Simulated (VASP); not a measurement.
# CdGa3 (Fm-3m) in VASP: single point with PBEsol

Aim: the single point of CdGa3 with PBEsol.

Program: VASP 6.6.1. These are calculated values, not measurements. Logs are shortened: lines on timing, memory, paths and dates and some standing lists are left out, and cuts for length are marked.

## 1. The cell of the first run

It takes space group Fm-3m (No. 225, cubic). The conventional cell has a = 7.054 Å, b = 7.054 Å, c = 7.054 Å, α = 90.00°, β = 90.00°, γ = 90.00°. Cd (site symmetry m-3m) has 8 Ga at 3.05 Å as nearest neighbours. Ga (site symmetry -43m) has 4 Cd at 3.05 Å and 4 Ga at 3.05 Å as nearest neighbours. Around Ga (site symmetry m-3m) lie 8 Ga at 3.05 Å.

The cell comes from a database or a generator and needn't be the stable form of this composition.

## 2. Single point, PBEsol (In replaced by Ga, lengths x 0.937, strained and moved within the space group)

Input file INCAR:

```
ALGO = Normal
EDIFF = 1E-6
ENCUT = 520
GGA = PS
ISIF = 2
ISMEAR = 0
LASPH = T
LCHARG = F
LREAL = F
LWAVE = F
NBANDS = 34
NELM = 100
PREC = Accurate
SIGMA = 0.1
```

Input file KPOINTS:

```
k-points
0
Gamma
  4 4 4
```

Input file POSCAR:

```
CdGa3
1.0
    0.0000000000      3.5268572481      3.5268572481
    3.5268572481      0.0000000000      3.5268572481
    3.5268572481      3.5268572481      0.0000000000
Cd Ga
1 3
Direct
    0.0000000000      0.0000000000      0.0000000000
    0.2500000000      0.2500000000      0.2500000000
    0.7500000000      0.7500000000      0.7500000000
    0.5000000000      0.5000000000      0.5000000000
```

Potentials or basis: VASP PAW PBE potentials, release 64 (Cd, Ga_d).

Launch:

```
$ cat potpaw_PBE.64/Cd/POTCAR potpaw_PBE.64/Ga_d/POTCAR > POTCAR
$ mpirun -np 1 vasp_std > vasp.out
```

OUTCAR:

```text
EDIFF = 1E-6
   ENCUT = 520
   GGA = PS
   ISIF = 2
   ISMEAR = 0
   LASPH = T
   LREAL = F
   NELM = 100
   PREC = Accurate

 ion  position               nearest neighbor table
   1  0.000  0.000  0.000-   3 3.05   3 3.05   3 3.05   2 3.05   3 3.05   2 3.05   2 3.05   2 3.05

   2  0.250  0.250  0.250-   1 3.05   1 3.05   1 3.05   1 3.05
   3  0.750  0.750  0.750-   1 3.05   1 3.05   1 3.05   1 3.05
   4  0.500  0.500  0.500-

  LATTYP: Found a face centered cubic cell.
 ALAT       =     7.0537144962

  Lattice vectors:

 A1 = (   0.0000000000,   3.5268572481,   3.5268572481)
 A2 = (   3.5268572481,   0.0000000000,   3.5268572481)
 A3 = (   3.5268572481,   3.5268572481,   0.0000000000)

Analysis of symmetry for initial positions (statically):
=====================================================================
 Subroutine PRICEL returns:
 Original cell was already a primitive cell.

 Routine SETGRP: Setting up the symmetry group for a
 face centered cubic supercell.

 Subroutine GETGRP returns: Found 48 space group operations
 (whereof 48 operations were pure point group operations)
 out of a pool of 48 trial point group operations.

The static configuration has the point symmetry O_h .

Analysis of symmetry for dynamics (positions and initial velocities):
=====================================================================
 Subroutine PRICEL returns:
 Original cell was already a primitive cell.

 Routine SETGRP: Setting up the symmetry group for a
 face centered cubic supercell.

 Subroutine GETGRP returns: Found 48 space group operations
 (whereof 48 operations were pure point group operations)
 out of a pool of 48 trial point group operations.

The dynamic configuration has the point symmetry O_h .

 Subroutine INISYM returns: Found 48 space group operations
 (whereof 48 operations are pure point group operations),
 and found     1 'primitive' translations

----------------------------------------------------------------------------------------

                                     Primitive cell

  volume of cell :      87.7392

  direct lattice vectors                    reciprocal lattice vectors
     0.000000000  3.526857248  3.526857248    -0.141769276  0.141769276  0.141769276
     3.526857248  0.000000000  3.526857248     0.141769276 -0.141769276  0.141769276
     3.526857248  3.526857248  0.000000000     0.141769276  0.141769276 -0.141769276

  length of vectors
     4.987729353  4.987729353  4.987729353     0.245551590  0.245551590  0.245551590

  position of ions in fractional coordinates (direct lattice)
     0.000000000  0.000000000  0.000000000
     0.250000000  0.250000000  0.250000000
     0.750000000  0.750000000  0.750000000
     0.500000000  0.500000000  0.500000000

  ion indices of the primitive-cell ions
   primitive index   ion index
                 1           1
                 2           2
                 3           3
                 4           4

----------------------------------------------------------------------------------------

 KPOINTS: k-points

Automatic generation of k-mesh.
 Grid dimensions read from file:
 generate k-points for:    4    4    4

 Generating k-lattice:

  Cartesian coordinates                     Fractional coordinates (reciprocal lattice)
    -0.035442319  0.035442319  0.035442319     0.250000000  0.000000000  0.000000000
     0.035442319 -0.035442319  0.035442319     0.000000000  0.250000000  0.000000000
     0.035442319  0.035442319 -0.035442319     0.000000000  0.000000000  0.250000000

  Length of vectors
     0.061387897  0.061387897  0.061387897

  Shift w.r.t. Gamma in fractional coordinates (k-lattice)
     0.000000000  0.000000000  0.000000000

 Subroutine IBZKPT returns following result:
 ===========================================

 Found      8 irreducible k-points:

 Following reciprocal coordinates:
            Coordinates               Weight
  0.000000  0.000000  0.000000      1.000000
  0.250000  0.000000  0.000000      8.000000
  0.500000  0.000000  0.000000      4.000000
  0.250000  0.250000  0.000000      6.000000
  0.500000  0.250000  0.000000     24.000000
 -0.250000  0.250000  0.000000     12.000000
  0.500000  0.500000  0.000000      3.000000
 -0.250000  0.500000  0.250000      6.000000
   k-points           NKPTS =      8   k-points in BZ     NKDIM =      8   number of bands    NBANDS=     34
   number of dos      NEDOS =    301   number of ions     NIONS =      4
   total plane-waves  NPLWV =  64000
   dimension x,y,z NGX =    40 NGY =   40 NGZ =   40
   dimension x,y,z NGXF=    80 NGYF=   80 NGZF=   80
   ions per type =               1   3
   NGX,Y,Z   is equivalent  to a cutoff of  13.33, 13.33, 13.33 a.u.
   NGXF,Y,Z  is equivalent  to a cutoff of  26.66, 26.66, 26.66 a.u.
 SYSTEM =  unknown system
   PREC   = accura    normal or accurate (medium, high low for compatibility)
   ISTART =      0    job   : 0-new  1-cont  2-samecut
   ICHARG =      2    charge: 1-file 2-atom 10-const
   ISPIN  =      1    spin polarized calculation?
   LNONCOLLINEAR =      F non collinear calculations
   LSORBIT =      F    spin-orbit coupling
   LASPH  =      T    aspherical Exc in radial PAW
   ENCUT  =  520.0 eV  38.22 Ry    6.18 a.u.   9.27  9.27  9.27*2*pi/ulx,y,z
   NELM   =    100;   NELMIN=  2; NELMDL= -5     # of ELM steps
   EDIFF  = 0.1E-05   stopping-criterion for ELM
   LREAL  =      F    real-space projection
   EDIFFG = 0.1E-04   stopping-criterion for IOM
   NSW    =      0    number of steps for IOM
   IBRION =     -1    ionic relax: 0-MD 1-quasi-New 2-CG
   NFREE  =      0    steps in history (QN), initial steepest desc. (CG)
   ISIF   =      2    stress and relaxation
   ISYM   =      2    0-nonsym 1-usesym 2-fastsym
   POTIM  = 0.5000    time-step for ionic-motion
   TEBEG  =    0.0;   TEEND  =   0.0 temperature during run
   PSTRESS=    0.0 pullay stress
   NELECT =      51.0000    total number of electrons
   NUPDOWN=      -1.0000    fix difference up-down
   EMIN   =  10.00;   EMAX   =-10.00  energy-range for DOS
   EFERMI =   0.00;   METHOD = LEGACY
   ISMEAR =     0;   SIGMA  =   0.10  broadening in eV -4-tet -1-fermi 0-gaus
   EFERMI_NEDOS =   21; number of points for ismear=-14 and -15
   IALGO  =     38    algorithm
   IMIX   =      4    mixing-type and parameters
     AMIX     =   0.40;   BMIX     =  1.00
     AMIX_MAG =   1.60;   BMIX_MAG =  1.00
  volume/ion in A,a.u.               =      21.93       148.02
  Fermi-wavevector in a.u.,A,eV,Ry     =   1.366261  2.581859 25.397576  1.866669
  Thomas-Fermi vector in A             =   2.492417
   LORBIT       =      0    0 simple, 1 ext, 2 COOP (PROOUT), +10 PAW based schemes
   GGA     = PS    functional components
   LHFCALC =     F    Hartree Fock is set to
   AEXX    =    0.0000 exact exchange contribution
   IVDW    =     0    specifies the selected vdW correction
   LEPSILON=     F    determine dielectric tensor
   LRPA    =     F    only Hartree local field effects (RPA)
 non-spin polarized calculation
 Gauss-broadening in eV      SIGMA  =   0.10
  energy-cutoff  :      520.00
  volume of cell :       87.74
 maximum number of plane-waves:      2421
 NGX is ok and might be reduce to    40
   NGX = 19   NGY = 19   NGZ = 19

 number of electron      51.0000033 magnetization

 Free energy of the ion-electron system (eV)
  ---------------------------------------------------
  ext. energy  EPLUGINS =         0.00000000
  ---------------------------------------------------
  free energy    TOTEN  =       -10.62498650 eV

  energy without entropy =      -10.60123472  energy(sigma->0) =      -10.61311061

 E-fermi :   4.1129     XC(G=0): -10.6022

 val. band max:        4.0955254102   @ k =  -0.2500   0.5000   0.2500
 cond. band min:       4.1678088130   @ k =  -0.2500   0.2500   0.0000
 fundamental gap:      0.0722834027
 Fermi energy:         4.1129429687

 k-point     1 :       0.0000    0.0000    0.0000
  band No.  band energies     occupation
      1     -11.1303      2.00000
      2     -11.1303      2.00000
      3     -11.1268      2.00000
      4     -11.1268      2.00000
      5     -11.1268      2.00000
      6     -11.0124      2.00000
[... 26 lines left out ...]
     33       6.2452      0.00000
     34       9.8941      0.00000

 k-point     2 :       0.2500    0.0000    0.0000
  band No.  band energies     occupation
      1     -11.1352      2.00000
      2     -11.1352      2.00000
      3     -11.1314      2.00000
      4     -11.1166      2.00000
      5     -11.1166      2.00000
      6     -11.0008      2.00000
[... 26 lines left out ...]
     33      10.1220      0.00000
     34      12.0264      0.00000

 k-point     3 :       0.5000    0.0000    0.0000
  band No.  band energies     occupation
      1     -11.1426      2.00000
      2     -11.1426      2.00000
      3     -11.1272      2.00000
      4     -11.1014      2.00000
      5     -11.1014      2.00000
      6     -10.9892      2.00000
[... 26 lines left out ...]
     33       9.9729      0.00000
     34       9.9729      0.00000

 k-point     4 :       0.2500    0.2500    0.0000
  band No.  band energies     occupation
      1     -11.1403      2.00000
      2     -11.1403      2.00000
      3     -11.1240      2.00000
      4     -11.1183      2.00000
      5     -11.1114      2.00000
      6     -11.0135      2.00000
[... 26 lines left out ...]
     33       8.6193      0.00000
     34      10.4887      0.00000

 k-point     5 :       0.5000    0.2500    0.0000
  band No.  band energies     occupation
      1     -11.1451      2.00000
      2     -11.1412      2.00000
      3     -11.1303      2.00000
      4     -11.1086      2.00000
      5     -11.0956      2.00000
      6     -10.9998      2.00000
[... 26 lines left out ...]
     33      10.9905      0.00000
     34      11.1014      0.00000

 k-point     6 :      -0.2500    0.2500    0.0000
  band No.  band energies     occupation
      1     -11.1417      2.00000
      2     -11.1401      2.00000
      3     -11.1325      2.00000
      4     -11.1058      2.00000
      5     -11.1037      2.00000
      6     -10.9975      2.00000
[... 26 lines left out ...]
     33      10.8945      0.00000
     34      11.7194      0.00000

 k-point     7 :       0.5000    0.5000    0.0000
  band No.  band energies     occupation
      1     -11.1475      2.00000
      2     -11.1475      2.00000
      3     -11.1257      2.00000
      4     -11.1175      2.00000
      5     -11.0852      2.00000
      6     -11.0146      2.00000
[... 26 lines left out ...]
     33       9.8110      0.00000
     34      11.9105      0.00000

 k-point     8 :      -0.2500    0.5000    0.2500
  band No.  band energies     occupation
      1     -11.1443      2.00000
      2     -11.1370      2.00000
      3     -11.1370      2.00000
      4     -11.1075      2.00000
      5     -11.0924      2.00000
      6     -10.9993      2.00000
[... 26 lines left out ...]
     33      11.5436      0.00000
     34      11.5494      0.00000

------------------------ aborting loop because EDIFF is reached ----------------------------------------

  FORCE on cell =-STRESS in cart. coord.  units (eV):
  Direction    XX          YY          ZZ          XY          YZ          ZX
  --------------------------------------------------------------------------------------
  -------------------------------------------------------------------------------------
  Total       -3.2213252     -3.2213252     -3.2213252      0.0000000      0.0000000      0.0000000
  in kB      -58.8235890    -58.8235890    -58.8235890      0.0000000      0.0000000      0.0000000
  external PRESSURE =     -58.8235890 kB  Pullay stress =       0.0000000 kB

 VOLUME and BASIS-vectors are now :
 -----------------------------------------------------------------------------
  energy-cutoff  :      520.00
  volume of cell :       87.74
      direct lattice vectors                 reciprocal lattice vectors
     0.000000000  3.526857248  3.526857248    -0.141769276  0.141769276  0.141769276
     3.526857248  0.000000000  3.526857248     0.141769276 -0.141769276  0.141769276
     3.526857248  3.526857248  0.000000000     0.141769276  0.141769276 -0.141769276

 POSITION                                       TOTAL-FORCE (eV/Angst)
 -----------------------------------------------------------------------------------
      0.00000      0.00000      0.00000         0.000000     -0.000000      0.000000
      1.76343      1.76343      1.76343         0.000000      0.000000      0.000000
      5.29029      5.29029      5.29029        -0.000000     -0.000000     -0.000000
      3.52686      3.52686      3.52686         0.000000     -0.000000      0.000000
 -----------------------------------------------------------------------------------
    total drift:                               -0.000000     -0.000000      0.000000

  FREE ENERGIE OF THE ION-ELECTRON SYSTEM (eV)
  ---------------------------------------------------
  free  energy   TOTEN  =       -10.6249864976 eV

  energy  without entropy=      -10.6012347158  energy(sigma->0) =      -10.61311061
```

Run time: 26 s. Hardware: 1 thread of AMD EPYC 7R43 (Zen 3), shared host; peak memory 0.2 GiB.

Results:

```yaml
Free_energy: -10.6250 eV
Pressure: -5.9 GPa
Band_gap_on_the_k_mesh: none (metal or under the smearing width)
```

Levels at points of the mesh, in eV from the Fermi level:
```csv
k point,band 23,band 24,band 25,band 26,band 27,band 28,band 29,band 30
"(0.00, 0.00, 0.00)",-2.00,0.13,0.13,0.13,0.18,0.18,0.18,1.85
"(0.50, 0.00, 0.00)",-3.32,-1.44,-0.86,-0.86,-0.54,-0.54,3.55,3.92
"(0.50, 0.50, 0.00)",-4.45,-3.29,-3.28,-3.28,4.51,4.57,4.57,5.24
```

Caveat: the k mesh is coarse (spacing up to 0.39 Å⁻¹), so the values aren't converged; the PAW data sets were made with another functional, which shifts forces and pressure a little.
